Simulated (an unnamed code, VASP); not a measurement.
# SnO2 in two plane-wave programs, part 2 of 2

One calculation is typed for both programs; each brings its own data sets. How far apart do they land? The cell is taken from a series of runs on this material, whose earlier steps may have relaxed, scaled, displaced or heated it; both programs get it as it stands.

VASP 6.6.1 and the unnamed code.

So far: Starting point; the unnamed code: relaxation of cell and atoms, PBEsol.

## 3. VASP: relaxation of cell and atoms, PBEsol

Level of this step: PBEsol; plane waves and PAW (Sn_d, O) (VASP).

The same cell, functional and mesh now go to VASP, with its own data sets.

Lines of VASP's logs that name or quote its potential files are left out.

Input file INCAR:

```
SYSTEM = SnO2
PREC = Accurate
ENCUT = 600
EDIFF = 1E-07
NELM = 120
ISMEAR = 0
SIGMA = 0.01
LREAL = .FALSE.
ALGO = Normal
GGA = PS
NBANDS = 64
LORBIT = 11
LWAVE = .FALSE.
LCHARG = .FALSE.
ISIF = 3
IBRION = 2
NSW = 80
EDIFFG = -0.005
LASPH = .TRUE.
GGA_COMPAT = .FALSE.
NELMIN = 4
EFERMI = MIDGAP
KPAR = 2
```

Input file POSCAR:

```
SnO2
1.0
    4.7421410000      0.0000000000      0.0000000000
    0.0000000000      5.7499850000      0.0000000000
    0.0000000000      0.0000000000      5.2479600000
Sn O
4 8
Direct
    0.5000001054      0.6663707818      0.7500000000
    0.0000000000      0.8336291312      0.2500000000
    0.5000001054      0.3336290442      0.2500000000
    0.0000000000      0.1663708688      0.7500000000
    0.7308762013      0.6055667971      0.0777490682
    0.2308760958      0.8944329420      0.9222509318
    0.7691239042      0.8944329420      0.5777490682
    0.2691240096      0.6055667971      0.4222509318
    0.7308762013      0.3944330290      0.5777490682
    0.2308760958      0.1055668841      0.4222509318
    0.7691239042      0.1055668841      0.0777490682
    0.2691240096      0.3944330290      0.9222509318
```

Input file KPOINTS:

```
Automatic mesh
0
Gamma
6 4 4
0 0 0
```

PAW data sets: Sn_d and O (PBE family, release 64).

Run with:

```sh
mpirun -np 2 vasp_std
```

Numbers of over 12 decimals in the logs are rounded to 6 here.

Log:

```text
[banner, memory and clock lines left out]
running    2 mpi-ranks, on    1 nodes
 distrk:  each k-point on    1 cores,    2 groups
 distr:  one band on    1 cores,    1 groups

 POSCAR found type information on POSCAR SnO
 POSCAR found :  2 types and      12 ions
|                                                                             |
|               ----> ADVICE to this user running VASP <----                  |
|                                                                             |
|     You enforced a specific xc type in the INCAR file but a different       |
|     [... a line on the potential file left out ...]
|     I HOPE YOU KNOW WHAT YOU ARE DOING!                                     |
|                                                                             |

 LDA part: xc-table for (Slater+PW92), standard interpolation
 POSCAR, INCAR and KPOINTS ok, starting setup
 FFT: planning ... GRIDC
 FFT: planning ... GRID_SOFT
 FFT: planning ... GRID
 WAVECAR not read
 entering main loop
       N       E                     dE             d eps       ncg     rms          rms(c)
DAV:   1     0.170366475035E+04    0.17037E+04   -0.52668E+04  5304   0.282E+03
DAV:   2     0.295878699613E+03   -0.14078E+04   -0.13314E+04  4776   0.871E+02
DAV:   3    -0.572993165774E+02   -0.35318E+03   -0.34380E+03  5008   0.300E+02
DAV:   4    -0.891267621345E+02   -0.31827E+02   -0.31455E+02  5792   0.980E+01
DAV:   5    -0.900489610164E+02   -0.92220E+00   -0.91915E+00  5448   0.173E+01    0.208E+01
DAV:   6    -0.791067486182E+02    0.10942E+02   -0.36896E+01  7376   0.678E+01    0.792E+00
DAV:   7    -0.792961572730E+02   -0.18941E+00   -0.43536E+00  5184   0.865E+00    0.459E+00
DAV:   8    -0.792229733640E+02    0.73184E-01   -0.65919E-01  6360   0.549E+00    0.118E+00
DAV:   9    -0.791849773666E+02    0.37996E-01   -0.19815E-01  6912   0.462E+00    0.234E-01
DAV:  10    -0.791857106859E+02   -0.73332E-03   -0.15326E-02  6832   0.955E-01    0.776E-02
DAV:  11    -0.791858718685E+02   -0.16118E-03   -0.11098E-03  6608   0.271E-01    0.225E-02
DAV:  12    -0.791858837535E+02   -0.11885E-04   -0.91995E-05  5816   0.578E-02    0.210E-02
DAV:  13    -0.791858779406E+02    0.58128E-05   -0.34179E-05  7104   0.560E-02    0.289E-03
DAV:  14    -0.791858776064E+02    0.33422E-06   -0.38156E-06  5208   0.987E-03    0.286E-03
DAV:  15    -0.791858778273E+02   -0.22086E-06   -0.14564E-07  3416   0.215E-03    0.107E-03
DAV:  16    -0.791858778976E+02   -0.70366E-07   -0.43799E-08  3144   0.163E-03
   1 F= -.79185878E+02 E0= -.79185878E+02  d E =-.791859E+02
 curvature:   0.00 expect dE= 0.000E+00 dE for cont linesearch  0.000E+00
 trial: gam= 0.00000 g(F)=  0.212E-03 g(S)=  0.329E-02 ort = 0.000E+00 (trialstep = 0.100E+01)
 search vector abs. value=  0.350E-02
 bond charge predicted
       N       E                     dE             d eps       ncg     rms          rms(c)
DAV:   1    -0.792138876472E+02   -0.28010E-01   -0.77987E-01  6296   0.981E+00    0.118E+00
DAV:   2    -0.791906244944E+02    0.23263E-01   -0.76843E-02  6456   0.221E+00    0.416E-01
DAV:   3    -0.791859660256E+02    0.46585E-02   -0.10826E-02  6752   0.156E+00    0.119E-01
DAV:   4    -0.791854515987E+02    0.51443E-03   -0.21748E-03  7248   0.630E-01    0.482E-02
DAV:   5    -0.791854773567E+02   -0.25758E-04   -0.62945E-04  5280   0.144E-01    0.369E-02
DAV:   6    -0.791854413202E+02    0.36036E-04   -0.25963E-05  7432   0.472E-02    0.107E-02
DAV:   7    -0.791854395177E+02    0.18025E-05   -0.14977E-05  6672   0.467E-02    0.578E-03
DAV:   8    -0.791854390753E+02    0.44246E-06   -0.11453E-06  5520   0.817E-03    0.312E-03
DAV:   9    -0.791854394104E+02   -0.33519E-06   -0.29318E-07  4128   0.485E-03    0.423E-04
DAV:  10    -0.791854394948E+02   -0.84321E-07   -0.86093E-08  3080   0.176E-03
   2 F= -.79185439E+02 E0= -.79185439E+02  d E =0.438403E-03
 trial-energy change:    0.000438  1 .order    0.000415   -0.003500    0.004330
 step:   0.4426(harm=  0.4470)  dis= 0.00054  next Energy=   -79.186650 (dE=-0.772E-03)
 bond charge predicted
       N       E                     dE             d eps       ncg     rms          rms(c)
DAV:   1    -0.791954857471E+02   -0.10046E-01   -0.24076E-01  6272   0.538E+00    0.659E-01
DAV:   2    -0.791882233676E+02    0.72624E-02   -0.23956E-02  6440   0.124E+00    0.232E-01
DAV:   3    -0.791867801368E+02    0.14432E-02   -0.33500E-03  6728   0.882E-01    0.667E-02
DAV:   4    -0.791866350209E+02    0.14512E-03   -0.68152E-04  7232   0.354E-01    0.273E-02
DAV:   5    -0.791866482745E+02   -0.13254E-04   -0.20161E-04  5240   0.813E-02    0.214E-02
DAV:   6    -0.791866466543E+02    0.16202E-05   -0.81123E-06  7528   0.263E-02    0.625E-03
DAV:   7    -0.791866474806E+02   -0.82632E-06   -0.48733E-06  6656   0.266E-02    0.333E-03
DAV:   8    -0.791866476737E+02   -0.19312E-06   -0.34578E-07  4080   0.435E-03    0.176E-03
DAV:   9    -0.791866473697E+02    0.30398E-06   -0.10453E-07  3320   0.253E-03    0.286E-04
DAV:  10    -0.791866473358E+02    0.33971E-07   -0.34615E-08  2968   0.119E-03
   3 F= -.79186647E+02 E0= -.79186647E+02  d E =-.769438E-03
 curvature:  -0.22 expect dE=-0.261E-05 dE for cont linesearch -0.415E-10
 trial: gam= 0.00356 g(F)=  0.102E-04 g(S)=  0.143E-05 ort =-0.807E-06 (trialstep = 0.889E+00)
 search vector abs. value=  0.117E-04
 reached required accuracy - stopping structural energy minimisation
```

From OUTCAR (step 3):

```text
ion  position               nearest neighbor table
   1  0.500  0.666  0.750-   7 2.04   6 2.04   8 2.07   5 2.07  12 2.11   9 2.11   3 3.25   3 3.25
                             2 3.66   2 3.66   2 3.66   2 3.66   4 3.73   4 3.73   4 3.73   4 3.73
   2  0.000  0.834  0.250-   5 2.04   8 2.04   7 2.07   6 2.07  10 2.11  11 2.11   4 3.25   4 3.25
                             1 3.66   1 3.66   1 3.66   1 3.66   3 3.73   3 3.73   3 3.73   3 3.73
   3  0.500  0.334  0.250-  11 2.04  10 2.04  12 2.07   9 2.07   8 2.11   5 2.11   1 3.25   1 3.25
                             4 3.66   4 3.66   4 3.66   4 3.66   2 3.73   2 3.73   2 3.73   2 3.73
   4  0.000  0.166  0.750-   9 2.04  12 2.04  11 2.07  10 2.07   6 2.11   7 2.11   2 3.25   2 3.25
                             3 3.66   3 3.66   3 3.66   3 3.66   1 3.73   1 3.73   1 3.73   1 3.73
   5  0.731  0.606  0.078-   2 2.04   1 2.07   3 2.11
   6  0.231  0.894  0.922-   1 2.04   2 2.07   4 2.11
   7  0.769  0.894  0.578-   1 2.04   2 2.07   4 2.11
   8  0.269  0.606  0.422-   2 2.04   1 2.07   3 2.11
   9  0.731  0.394  0.578-   4 2.04   3 2.07   1 2.11
  10  0.231  0.106  0.422-   3 2.04   4 2.07   2 2.11
  11  0.769  0.106  0.078-   3 2.04   4 2.07   2 2.11
  12  0.269  0.394  0.922-   4 2.04   3 2.07   1 2.11

  LATTYP: Found a simple orthorhombic cell.
 ALAT       =     4.7421410000
 B/A-ratio  =     1.1066646901
 C/A-ratio  =     1.2125293196

 Subroutine GETGRP returns: Found  8 space group operations
 (whereof  2 operations were pure point group operations)

The static configuration has the point symmetry S_2 .
 The point group associated with its full space group is D_2h.

 Found     36 irreducible k-points:

   k-points           NKPTS =     36   k-points in BZ     NKDIM =     36   number of bands    NBANDS=     64

   dimension x,y,z NGX =    40 NGY =   48 NGZ =   42
   dimension x,y,z NGXF=    80 NGYF=   96 NGZF=   84

   ENCUT  =  600.0 eV  44.10 Ry    6.64 a.u.   9.47 11.48 10.48*2*pi/ulx,y,z

   NELECT =     104.0000    total number of electrons

 k-points in reciprocal lattice and weights: Automatic mesh
   0.00000000  0.00000000  0.00000000       0.010
   0.16666667  0.00000000  0.00000000       0.021
   0.33333333  0.00000000  0.00000000       0.021
   0.50000000  0.00000000  0.00000000       0.010
   0.00000000  0.25000000  0.00000000       0.021
   0.16666667  0.25000000  0.00000000       0.042
   0.33333333  0.25000000  0.00000000       0.042
   0.50000000  0.25000000  0.00000000       0.021
   0.00000000  0.50000000  0.00000000       0.010
[...]
0.33333333  0.50000000  0.50000000       0.021
   0.50000000  0.50000000  0.50000000       0.010

 average (electrostatic) potential at core
       1 -99.2022       2 -99.2022       3 -99.2022       4 -99.2022       5 -67.8138
       6 -67.8137       7 -67.8138       8 -67.8137       9 -67.8138      10 -67.8138
      11 -67.8138      12 -67.8138

 E-fermi :   6.2778

 k-point     1 :       0.0000    0.0000    0.0000
  band No.  band energies     occupation
    ...
     48       5.0775      2.00000
     49       5.0862      2.00000
     50       5.5067      2.00000
     51       5.5531      2.00000
     52       5.6629      2.00000
     53       6.8917      0.00000
     54      11.7027      0.00000
     55      11.7595      0.00000
     56      12.2986      0.00000
     57      12.5062      0.00000
    ...

 k-point     2 :       0.1667    0.0000    0.0000
  band No.  band energies     occupation
    ...
     48       5.0680      2.00000
     49       5.1476      2.00000
     50       5.1723      2.00000
     51       5.5651      2.00000
     52       5.6395      2.00000
     53       7.6518      0.00000
     54      11.1468      0.00000
     55      11.6629      0.00000
     56      11.8088      0.00000
     57      12.9941      0.00000
    ...

 k-point     3 :       0.3333    0.0000    0.0000
  band No.  band energies     occupation
    ...
     48       4.8667      2.00000
     49       5.1624      2.00000
     50       5.3979      2.00000
     51       5.5827      2.00000
     52       5.6638      2.00000
     53       8.8860      0.00000
     54      10.6437      0.00000
     55      11.0580      0.00000
     56      11.2999      0.00000
     57      13.5221      0.00000
    ...

  Total       -0.0156446      0.0105195     -0.0003916      0.0000000      0.0000000      0.0000000
  in kB       -0.1746793      0.1174550     -0.0043726      0.0000000      0.0000000      0.0000000
  external PRESSURE =      -0.0205323 kB  Pullay stress =       0.0000000 kB

  energy-cutoff  :      600.00
  volume of cell :      143.49
      direct lattice vectors                 reciprocal lattice vectors
     4.746039727  0.000000000  0.000000000     0.210701987  0.000000000  0.000000000
     0.000000000  5.755078509  0.000000000     0.000000000  0.173759576  0.000000000
     0.000000000  0.000000000  5.253534421     0.000000000  0.000000000  0.190348044

 POSITION                                       TOTAL-FORCE (eV/Angst)
 -----------------------------------------------------------------------------------
      2.37302      3.83556      3.94015         0.000000      0.003770      0.000000
      0.00000      4.79706      1.31338         0.000000     -0.003770      0.000000
      2.37302      1.91952      1.31338         0.000000     -0.003770      0.000000
      0.00000      0.95802      3.94015         0.000000      0.003770      0.000000
      3.46909      3.48506      0.40852        -0.001775     -0.003634     -0.001750
      1.09606      5.14756      4.84502        -0.001775      0.003634      0.001750
      3.64998      5.14756      3.03528         0.001775      0.003634     -0.001750
      1.27696      3.48506      2.21825         0.001775     -0.003634      0.001750
      3.46909      2.27002      3.03528        -0.001775      0.003634     -0.001750
      1.09606      0.60752      2.21825        -0.001775     -0.003634      0.001750
      3.64998      0.60752      0.40852         0.001775     -0.003634     -0.001750
      1.27696      2.27002      4.84502         0.001775      0.003634      0.001750
 -----------------------------------------------------------------------------------
    total drift:                               -0.001866      0.004850      0.000225

  FREE ENERGIE OF THE ION-ELECTRON SYSTEM (eV)
  ---------------------------------------------------
  free  energy   TOTEN  =       -79.1866473358 eV

  energy  without entropy=      -79.1866473358  energy(sigma->0) =      -79.18664734

 reached required accuracy - stopping structural energy minimisation

 total charge
# of ion       s       p       d       tot
------------------------------------------
    1        0.885   1.078  10.359  12.322
    2        0.885   1.078  10.359  12.322
    3        0.885   1.078  10.359  12.322
    4        0.885   1.078  10.359  12.322
    5        1.553   3.479   0.000   5.032
    6        1.553   3.479   0.000   5.032
    7        1.553   3.479   0.000   5.032
    8        1.553   3.479   0.000   5.032
    9        1.553   3.479   0.000   5.032
   10        1.553   3.479   0.000   5.032
   11        1.553   3.479   0.000   5.032
   12        1.553   3.479   0.000   5.032
--------------------------------------------------
tot         15.965  32.142  41.438  89.544

[... 3 further parts left out ...]
```

CONTCAR:

```
SnO2
   1.00000000000000
     4.7460397270348995    0.0000000000000000    0.0000000000000000
     0.0000000000000000    5.7550785087007545    0.0000000000000000
     0.0000000000000000    0.0000000000000000    5.2535344205160532
  Sn              O
     4     8
Direct
     0.5000001053999981    0.6664650332049321    0.7500000000000000
     0.0000000000000000    0.8335348797950642    0.2500000000000000
     0.5000001053999981    0.3335347927950677    0.2500000000000000
     0.0000000000000000    0.1664651202049357    0.7500000000000000
     0.7309431100983832    0.6055622912956640    0.0777600576642783
     0.2309430045983833    0.8944374478043411    0.9222399423357216
     0.7690569954016166    0.8944374478043411    0.5777600576642784
     0.2690571008016147    0.6055622912956640    0.4222399423357217
     0.7309431100983832    0.3944375348043376    0.5777600576642784
     0.2309430045983833    0.1055623782956606    0.4222399423357217
     0.7690569954016166    0.1055623782956606    0.0777600576642783
     0.2690571008016147    0.3944375348043376    0.9222399423357216
```

The run keeps the 8 symmetry operations of its start, so it cannot find a distortion of lower symmetry.

## 4. Differences

Known differences besides the potentials themselves: fixed occupations in the unnamed code, narrow Gaussian smearing in VASP; the unnamed code makes its cores anew for this functional, VASP keeps those of its PBE data sets; the unnamed code adds a Pulay correction to the stress that steers its cell, VASP none. Total energies have different zeros and are not compared.

The two programs side by side:

| quantity | unnamed code | VASP | difference |
| --- | --- | --- | --- |
| volume (Å³) | 143.10 | 143.49 | -0.28 % |
| edge a after relaxation, in the typed setting (Å) | 4.742 | 4.746 | -0.07 % |
| edge b after relaxation, in the typed setting (Å) | 5.750 | 5.755 | -0.09 % |
| edge c after relaxation, in the typed setting (Å) | 5.247 | 5.253 | -0.12 % |

## 5. What came out

* difference in volume (relaxation of cell and atoms, PBEsol): -0.28 %

In words: The difference in volume is -0.28 % (relaxation of cell and atoms, PBEsol), within the 1.2 % picked in this series as the mark of a large difference, as far as the stopping tolerances let one tell. How closely two codes agree says nothing of how well the functional describes the real material.

[Lines on the potential files, build, host, timing and source positions are cut from VASP's logs without a mark.]

[Logs are printed without paths, hosts, clocks, repeated set-up lines and the standing remarks that a program may print on its own settings, such as how far it seeks lower states.]

[Hosts, paths, dates, database ids (printed as entryN), source tags and the programs' standing remarks are cut or masked in the printed files.]

[VASP runs that did not converge can be left out without a line of their own.]
